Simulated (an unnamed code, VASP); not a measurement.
## BaMn2P2 in two plane-wave programs

Aim: how closely do two programs agree when they are given the same cell, functional and k mesh?

Program: the unnamed code. Level of theory: plane waves, with VASP 6.6.1 beside it; single point at PBEsol, single point at LDA and single point at PBE. Results are calculated unless marked as measured.

**1. The structure**

It takes space group I4/mmm (No. 139, tetragonal). Conventional cell: a = 4.037 Å, b = 4.037 Å, c = 13.061 Å, α = 90.00°, β = 90.00°, γ = 90.00°. Nearest to Ba lie 8 P at 3.41 Å. Mn has 4 P at 2.46 Å nearest. Nearest to P lie 4 Mn at 2.46 Å and 4 Ba at 3.41 Å. Farther neighbours are not listed.

**2. The unnamed code: single point, PBEsol**

The unnamed code runs on its default PAW (the set named soft_2) files.

With cell and atoms fixed, the geometry can't cause a difference; cores, projectors, grids and the points listed under the comparison can.

The input, input.yaml:

```yaml
crystal:
  lattice:
    - [-2.0185, 2.0185, 6.5305]
    - [2.0185, -2.0185, 6.5305]
    - [2.0185, 2.0185, -6.5305]
  atoms:
    - { symbol: Ba, position: [0.0, 0.0, 0.0] }
    - { symbol: Mn, position: [0.25, 0.75, 0.5], spin: 4.8 }
    - { symbol: Mn, position: [0.75, 0.25, 0.5], spin: -4.8 }
    - { symbol: P, position: [0.643, 0.643, 0.0] }
    - { symbol: P, position: [0.357, 0.357, 0.0] }
hamiltonian:
  xc: pbesol
  pseudopotentials: { kind: paw }
magnetization:
  spin_polarized: true
kpoints:
  mp_grid: { grid: [10, 10, 10] }
scf:
  occupations: { method: gaussian, width: 0.05 }
  n_extra_bands: 11
output:
  forces: true
  stress: true
  eigenvalues: true
```

Command:

```console
$ dft run input.yaml --threads 2 --pin off --max-ram 4608MiB --backend cpu --events-out ev --progress --plain --runs-dir out
```

Numbers of over 12 decimals in the logs are rounded to 6 here.

Log:

```text
basis.fft_grid_basis auto: the FFT boxes are laid along the combinations [[1, 0, 1], [0, 1, 1], [0, 0, 1]] of the cell's own vectors, 4.037, 4.037 and 7.127 Å long. The dense box has 27×27×48 points. Along the cell's own vectors, as sized, it would have 48×48×48, 3.16 times as many. Of the 8 symmetry operations that the crystal satisfies within crystal.symmetry.tolerance (time reversal apart; of a slab, those that ke [...]
scf.n_extra_bands = 11 over 25 filled bands (N_el = 50.0): the run solves 36 bands
Engine: dft, aarch64-unknown-linux-gnu
Pseudopotentials: kind: paw
Pseudopotential: Ba, paw, valence charge 10, recommended cutoff 420 eV (normal), Ba.paw
Pseudopotential: Mn, paw, valence charge 15, recommended cutoff 420 eV (normal), Mn.paw
Pseudopotential: P, paw, valence charge 5, recommended cutoff 420 eV (normal), P.paw
Functional definition: PBEsol
  exchange = pbesol_x
  correlation = pbesol_c
Crystal: 5 atoms, lattice volume = 106.430 Å³
Basis set: ecut = 420 eV, 2073 PW (Γ), FFT grids on a1+a3, a2+a3, a3, exchange–correlation on 54×54×96 points (8 copies of the dense FFT grid, shifted against one another)
Bands: 36, of which v1, the nominal top of the filled ones, is band 25 counted from 1 (24 counted from 0)
Symmetry: 8 space group operations
Space group: I-4m2 (ITA 119), of the structure as read, at distance tolerance 4.7e-5 Å
Magnetic group: BNS 139.538 (UNI 1198), of the structure as read, at distance tolerance 4.7e-5 Å
k-points: 102 of 1000 (time reversal used)
Non-local potential: Ba, projectors of the file, l = 0: 3, l = 1: 2, l = 2: 2, l = 3: 2
Non-local potential: Mn, projectors of the file, l = 0: 3, l = 1: 2, l = 2: 3, l = 3: 1
Non-local potential: P, projectors of the file, l = 0: 2, l = 1: 2, l = 2: 2
PAW form: soft (Blöchl's): semilocal exchange-correlation on the pseudo side does not see the compensation charge
PAW frozen core: Ba, regenerated for the run's functional, and the local potential with it (the file was generated under x = pbe(κ = 0.804, μ = 0.219515), c = pbe(β = 0.066725))
PAW frozen core: Mn, regenerated for the run's functional, and the local potential with it (the file was generated under x = pbe(κ = 0.804, μ = 0.219515), c = pbe(β = 0.066725))
PAW frozen core: P, regenerated for the run's functional, and the local potential with it (the file was generated under x = pbe(κ = 0.804, μ = 0.219515), c = pbe(β = 0.066725))
PAW one-centre angular grid: Ba, 194 points (default); XC on 64 Gauss nodes
PAW one-centre angular grid: Mn, 590 points (default); XC on 64 Gauss nodes
PAW one-centre angular grid: P, 110 points (default); XC on 64 Gauss nodes
Initial density: superposition of atomic densities (chi_scale 0.1, normalization cell, long waves kept (reshape's long-wave potential 0.04 eV rms))
Starting moments: Σ|m| = 9.6 μB on 2 of 5 sites
Starting magnetic order: antiferromagnet; an inversion exchanges its spin sublattices: spin-degenerate at every k-point
Initial wavefunctions: pseudopotential atomic-orbital guess
Functional: x = pbesol(κ = 0.804, μ = 0.123457), c = pbesol(β = 0.046)
SCF iter   1: F=—  HF=-15084.670066 eV  |F-HF|=—  |Δ(HF+E_count)|=         —  Δρ=5.74e-2 (↑5.74e-2 ↓5.74e-2)  dr2=4.37e0  dr2_m=2.74e0  M=0.000 μB ∫|m|=7.510 μB  β_m=0.30  ethr=3.10e-3  ⟨swp⟩=9.7  Hψ=42092  notcnv=0  defer=86
Mixer restart at iter 1: flushing history
preconditioner: auto → Kerker (q_TF=auto, 2.406 Å⁻¹)  [metal: Δε(μ)=0.002 eV  Ē_g=8.404 eV  σ=0.050 eV  W_gap=0.02  n_scr=32 (ndim 8)  ℏωp=20.4 eV  f_vac=0.000  D(μ)=2.48/eV (n_scr^D=12)]
spin=Collinear: Kerker preconditioning applied to the charge; magnetization (m = ρ↑ − ρ↓) channel mixes plain (no charge-response kernel on spin).
SCF iter   2: F=—  HF=-15083.385851 eV  |F-HF|=—  |Δ(HF+E_count)|=    1.28e0  Δρ=2.94e-2 (↑2.94e-2 ↓2.94e-2)  dr2=1.17e0  dr2_m=7.58e-1  M=-0.000 μB ∫|m|=7.769 μB  β_m=0.43  ethr=3.10e-3  ⟨swp⟩=3.0  Hψ=12320  notcnv=0  defer=1026
SCF iter   3: F=—  HF=-15083.487909 eV  |F-HF|=—  |Δ(HF+E_count)|=   1.02e-1  Δρ=1.63e-2 (↑1.62e-2 ↓1.63e-2)  dr2=2.09e-1  dr2_m=2.32e-1  M=0.000 μB ∫|m|=7.651 μB  β_m=0.62  ethr=2.34e-3  ⟨swp⟩=2.2  Hψ=8600  notcnv=0  defer=1026
SCF iter   4: F=—  HF=-15083.783105 eV  |F-HF|=—  |Δ(HF+E_count)|=   2.95e-1  Δρ=5.16e-3 (↑5.16e-3 ↓5.10e-3)  dr2=1.10e-1  dr2_m=1.68e-2  M=-0.000 μB ∫|m|=7.400 μB  β_m=0.81  ethr=4.17e-4  ⟨swp⟩=3.1  Hψ=13578  notcnv=0  defer=1026
SCF iter   5: F=—  HF=-15083.751522 eV  |F-HF|=—  |Δ(HF+E_count)|=   3.16e-2  Δρ=4.32e-3 (↑4.27e-3 ↓4.32e-3)  dr2=5.84e-2  dr2_m=1.91e-3  M=0.000 μB ∫|m|=7.354 μB  β_m=0.77  ethr=2.20e-4  ⟨swp⟩=3.1  Hψ=14429  notcnv=0  defer=1028
SCF iter   6: F=—  HF=-15083.762719 eV  |F-HF|=—  |Δ(HF+E_count)|=   1.12e-2  Δρ=1.13e-3 (↑1.13e-3 ↓1.07e-3)  dr2=4.17e-3  dr2_m=4.98e-5  M=-0.000 μB ∫|m|=7.400 μB  β_m=0.89  ethr=1.17e-4  ⟨swp⟩=2.1  Hψ=11336  notcnv=0  defer=1034
SCF iter   7: F=—  HF=-15083.764155 eV  |F-HF|=—  |Δ(HF+E_count)|=   1.44e-3  Δρ=8.05e-4 (↑5.96e-4 ↓8.05e-4)  dr2=1.47e-3  dr2_m=6.16e-5  M=0.000 μB ∫|m|=7.416 μB  β_m=0.65  ethr=8.35e-6  ⟨swp⟩=2.0  Hψ=12918  notcnv=0  defer=1034
SCF iter   8: F=—  HF=-15083.763970 eV  |F-HF|=—  |Δ(HF+E_count)|=   1.84e-4  Δρ=1.74e-4 (↑1.64e-4 ↓1.74e-4)  dr2=1.21e-4  dr2_m=8.25e-7  M=0.000 μB ∫|m|=7.418 μB  β_m=0.78  ethr=2.93e-6  ⟨swp⟩=2.2  Hψ=12702  notcnv=0  defer=1034
SCF iter   9: F=—  HF=-15083.763985 eV  |F-HF|=—  |Δ(HF+E_count)|=   1.44e-5  Δρ=7.27e-5 (↑7.27e-5 ↓5.21e-5)  dr2=1.31e-5  dr2_m=8.52e-7  M=0.000 μB ∫|m|=7.421 μB  β_m=0.89  ethr=2.42e-7  ⟨swp⟩=2.4  Hψ=13194  notcnv=0  defer=1034
SCF iter  10: F=—  HF=-15083.763982 eV  |F-HF|=—  |Δ(HF+E_count)|=   2.51e-6  Δρ=1.71e-5 (↑1.71e-5 ↓1.63e-5)  dr2=1.39e-6  dr2_m=7.29e-8  M=0.000 μB ∫|m|=7.420 μB  β_m=0.94  ethr=2.62e-8  ⟨swp⟩=2.2  Hψ=10325  notcnv=0  defer=1034
SCF iter  11: F=—  HF=-15083.763982 eV  |F-HF|=—  |Δ(HF+E_count)|=   1.95e-7  Δρ=4.15e-6 (↑3.90e-6 ↓4.15e-6)  dr2=1.17e-7  dr2_m=9.37e-10  M=-0.000 μB ∫|m|=7.420 μB  β_m=0.97  ethr=2.78e-9  ⟨swp⟩=2.1  Hψ=10831  notcnv=0  defer=1034
SCF iter  12: F=-15083.763982 eV  HF=-15083.763982 eV  |F-HF|=3.24e-8  |Δ(HF+E_count)|=   8.88e-9  Δρ=3.01e-6 (↑2.25e-6 ↓3.01e-6)  dr2=3.65e-8  dr2_m=2.06e-10  M=0.000 μB ∫|m|=7.420 μB  ethr=2.00e-10  ⟨swp⟩=12.8  Hψ=50694  notcnv=0
SCF 1 converged in 12 iterations: F = -15083.763982 eV  dr2 = 3.65e-8
  greatest PAW one-centre occupation: 1.002 electrons in one spin orbital (limit 2), on the Mn atom at site 2 (counted from 0), in its partial waves of l = 1
SCF converged after 12 iterations
Magnetization: 0.0000 μB (25.0000 up, 25.0000 down)
Absolute magnetization: 7.4205 μB (∫|ρ↑−ρ↓|, with the PAW one-centre terms)
Spin contamination: 3.5723 ħ² per cell (⟨S²⟩ above its minimum at these occupations)
Per-site moments (μB) at R_I (Å): [(2.511105498460131e-7, 1.407168), (3.251854, 1.012721), (-3.251856, 1.012721), (3.6138346010680325e-6, 1.012721), (3.6138346011612218e-6, 1.012721)]
Free energy (F): -15083.763982 eV
Harris-Foulkes:  -15083.763982 eV  (|F-HF|=3.24e-8)
Internal energy: -15083.763875 eV  (E = F + TS)
E sigma→0 (E₀):  -15083.763928 eV
Entropy (-TS):   -0.000107 eV (-0.021 meV/atom)
Fermi energy:    10.266581 eV
--- Per-component energies (eV) ---
  E_band       = -612.239675
  E_kinetic    = 912.409007
  E_local      = -6460.303277  (includes V_loc(G=0)·N_el)
  E_nonlocal   = 619.708273
  E_hartree    = 2757.739194
  E_xc         = -512.742445
  E_vxc        = -544.686487  (∫ρ·V_xc dr)
  E_paw        = -8794.358303  (= ΣΔE_a)
  E_vpaw       = -654.838379  (= ΣTr[D̂ρ^β])
  E_aug_tail   = -0.000015  (compensation charges beyond the density's cutoff)
  E_ewald      = -3606.799236
  E_core_change = 0.582926  (= ΣΔE_core)
  E_smearing   = -0.000107  (= −TS)
  E_closure    = -0.000000  (closes the sum)
  Σ components = -15083.763982   (vs F -15083.763982, Δ=0.00e0)
--- Forces (eV/Å), atoms counted from 1 ---
  atom   1  Ba    -0.00000000     0.00000000     0.00000000
  atom   2  Mn    -0.00000000     0.00000000     0.00000000
  atom   3  Mn     0.00000000     0.00000000     0.00000000
  atom   4  P      0.00000000     0.00000000     0.96060937
  atom   5  P     -0.00000000     0.00000000    -0.96060937
  max |Σ_I F_I| component: 1.11e-16 eV/Å
--- Stress (GPa, compression-positive) ---
       -7.633036       0.000000      -0.000000
        0.000000      -7.633036       0.000000
       -0.000000       0.000000      -6.951659
  P = ⅓ Tr σ = -7.4059 GPa (-74.059 kbar)
--- Band table (eV; the first three rows and the last of 204) ---
  k-point 0 ↑: bands = [... 21 lower, 8.0590, 10.0983, 10.0983, 10.2434, 10.5680, 10.6565, 11.6105, 12.2006, ... 7 higher]
  k-point 1 ↑: bands = [... 21 lower, 8.1404, 9.6809, 9.7976, 10.1849, 10.6630, 10.9277, 11.5937, 12.1802, ... 7 higher]
  k-point 2 ↑: bands = [... 21 lower, 8.1654, 9.1007, 9.3910, 10.0012, 10.6115, 11.1651, 11.5850, 11.8220, ... 7 higher]
  k-point 101 ↓: bands = [... 21 lower, 8.5025, 8.9907, 10.1591, 10.1591, 10.4576, 10.5397, 11.6136, 11.8737, ... 7 higher]
```

It took 1.9 min on 2 threads of Arm Neoverse N1, shared host; peak memory 0.82 GiB.

The run ends at a pressure of -7.41 GPa, with forces up to 0.96 eV/Å.

(Continued in part 2 of 3.)

[Lines on the potential files, build, host, timing and source positions are cut from VASP's logs without a mark.]

[Logs are printed without paths, hosts, clocks, repeated set-up lines and the standing remarks that a program may print on its own settings, such as how far it seeks lower states.]

[Hosts, paths, dates, database ids (printed as entryN), source tags and the programs' standing remarks are cut or masked in the printed files.]
